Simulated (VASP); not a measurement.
The system is KLuO3.

```
Lu K O
1.0
     4.37563    0.00000    0.00000
     0.00000    4.37563    0.00000
     0.00000    0.00000    4.37563
Lu K O
1 1 3
Direct
  0.50000 0.50000 0.50000
  0.00000 0.00000 0.00000
  0.00000 0.50000 0.50000
  0.50000 0.00000 0.50000
  0.50000 0.50000 0.00000
```

The cell comes from a database or a generator and needn't be the stable form of this composition.

* Program: VASP 6.6.1
* Task: single point
* Functional: PBE
* Potentials or basis: VASP PAW PBE potentials, release 64 (Lu, K_sv, O)
* Cutoff: 520 eV
* k mesh: 6 × 6 × 6
* Occupations: fermi-dirac, width 0.05 eV
* Spin: no spin polarisation

On this cell: pressure -1.7 GPa; largest force zero by symmetry; band gap on the k mesh none (metal or under the smearing width).

The same run follows on a disturbed copy (atoms moved at random, drawn with an rms of 0.05 Å):

```
Lu K O
1.0
     4.37563    0.00000    0.00000
     0.00000    4.37563    0.00000
     0.00000    0.00000    4.37563
Lu K O
1 1 3
Direct
  0.51217 0.49782 0.48655
  0.00155 0.99806 0.01632
  0.00467 0.50037 0.50330
  0.48896 0.98477 0.50019
  0.49951 0.49844 0.01213
```

**Question.** What does the disturbed cell give?

**Answer.** The energy (extrapolated to zero smearing) moves by +21.4 meV/atom; pressure -1.0 GPa; largest force 1.499 eV/Å; band gap on the k mesh none (metal or under the smearing width).

Forces on the atoms (eV/Å):
```
Lu  -0.494 -0.481  1.331
K    0.073 -0.026 -0.155
O    0.195 -0.071 -0.042
O    0.144  0.639 -0.021
O    0.082 -0.061 -1.113
```

Stress tensor (GPa, compression positive):
```
-1.50 -0.09  0.10
-0.09 -1.33  0.05
 0.10  0.05 -0.23
```

Run times: of two timed runs behind this (PBE single point; inputs of 5 atoms), the shorter took 96 s of wall time and the longer 9.6 min, on one MPI rank of Intel Xeon Platinum 8488C (Sapphire Rapids). Launch command: `mpirun -np 1 vasp_std > vasp.out`. The hosts were shared with other jobs, which can slow a run.
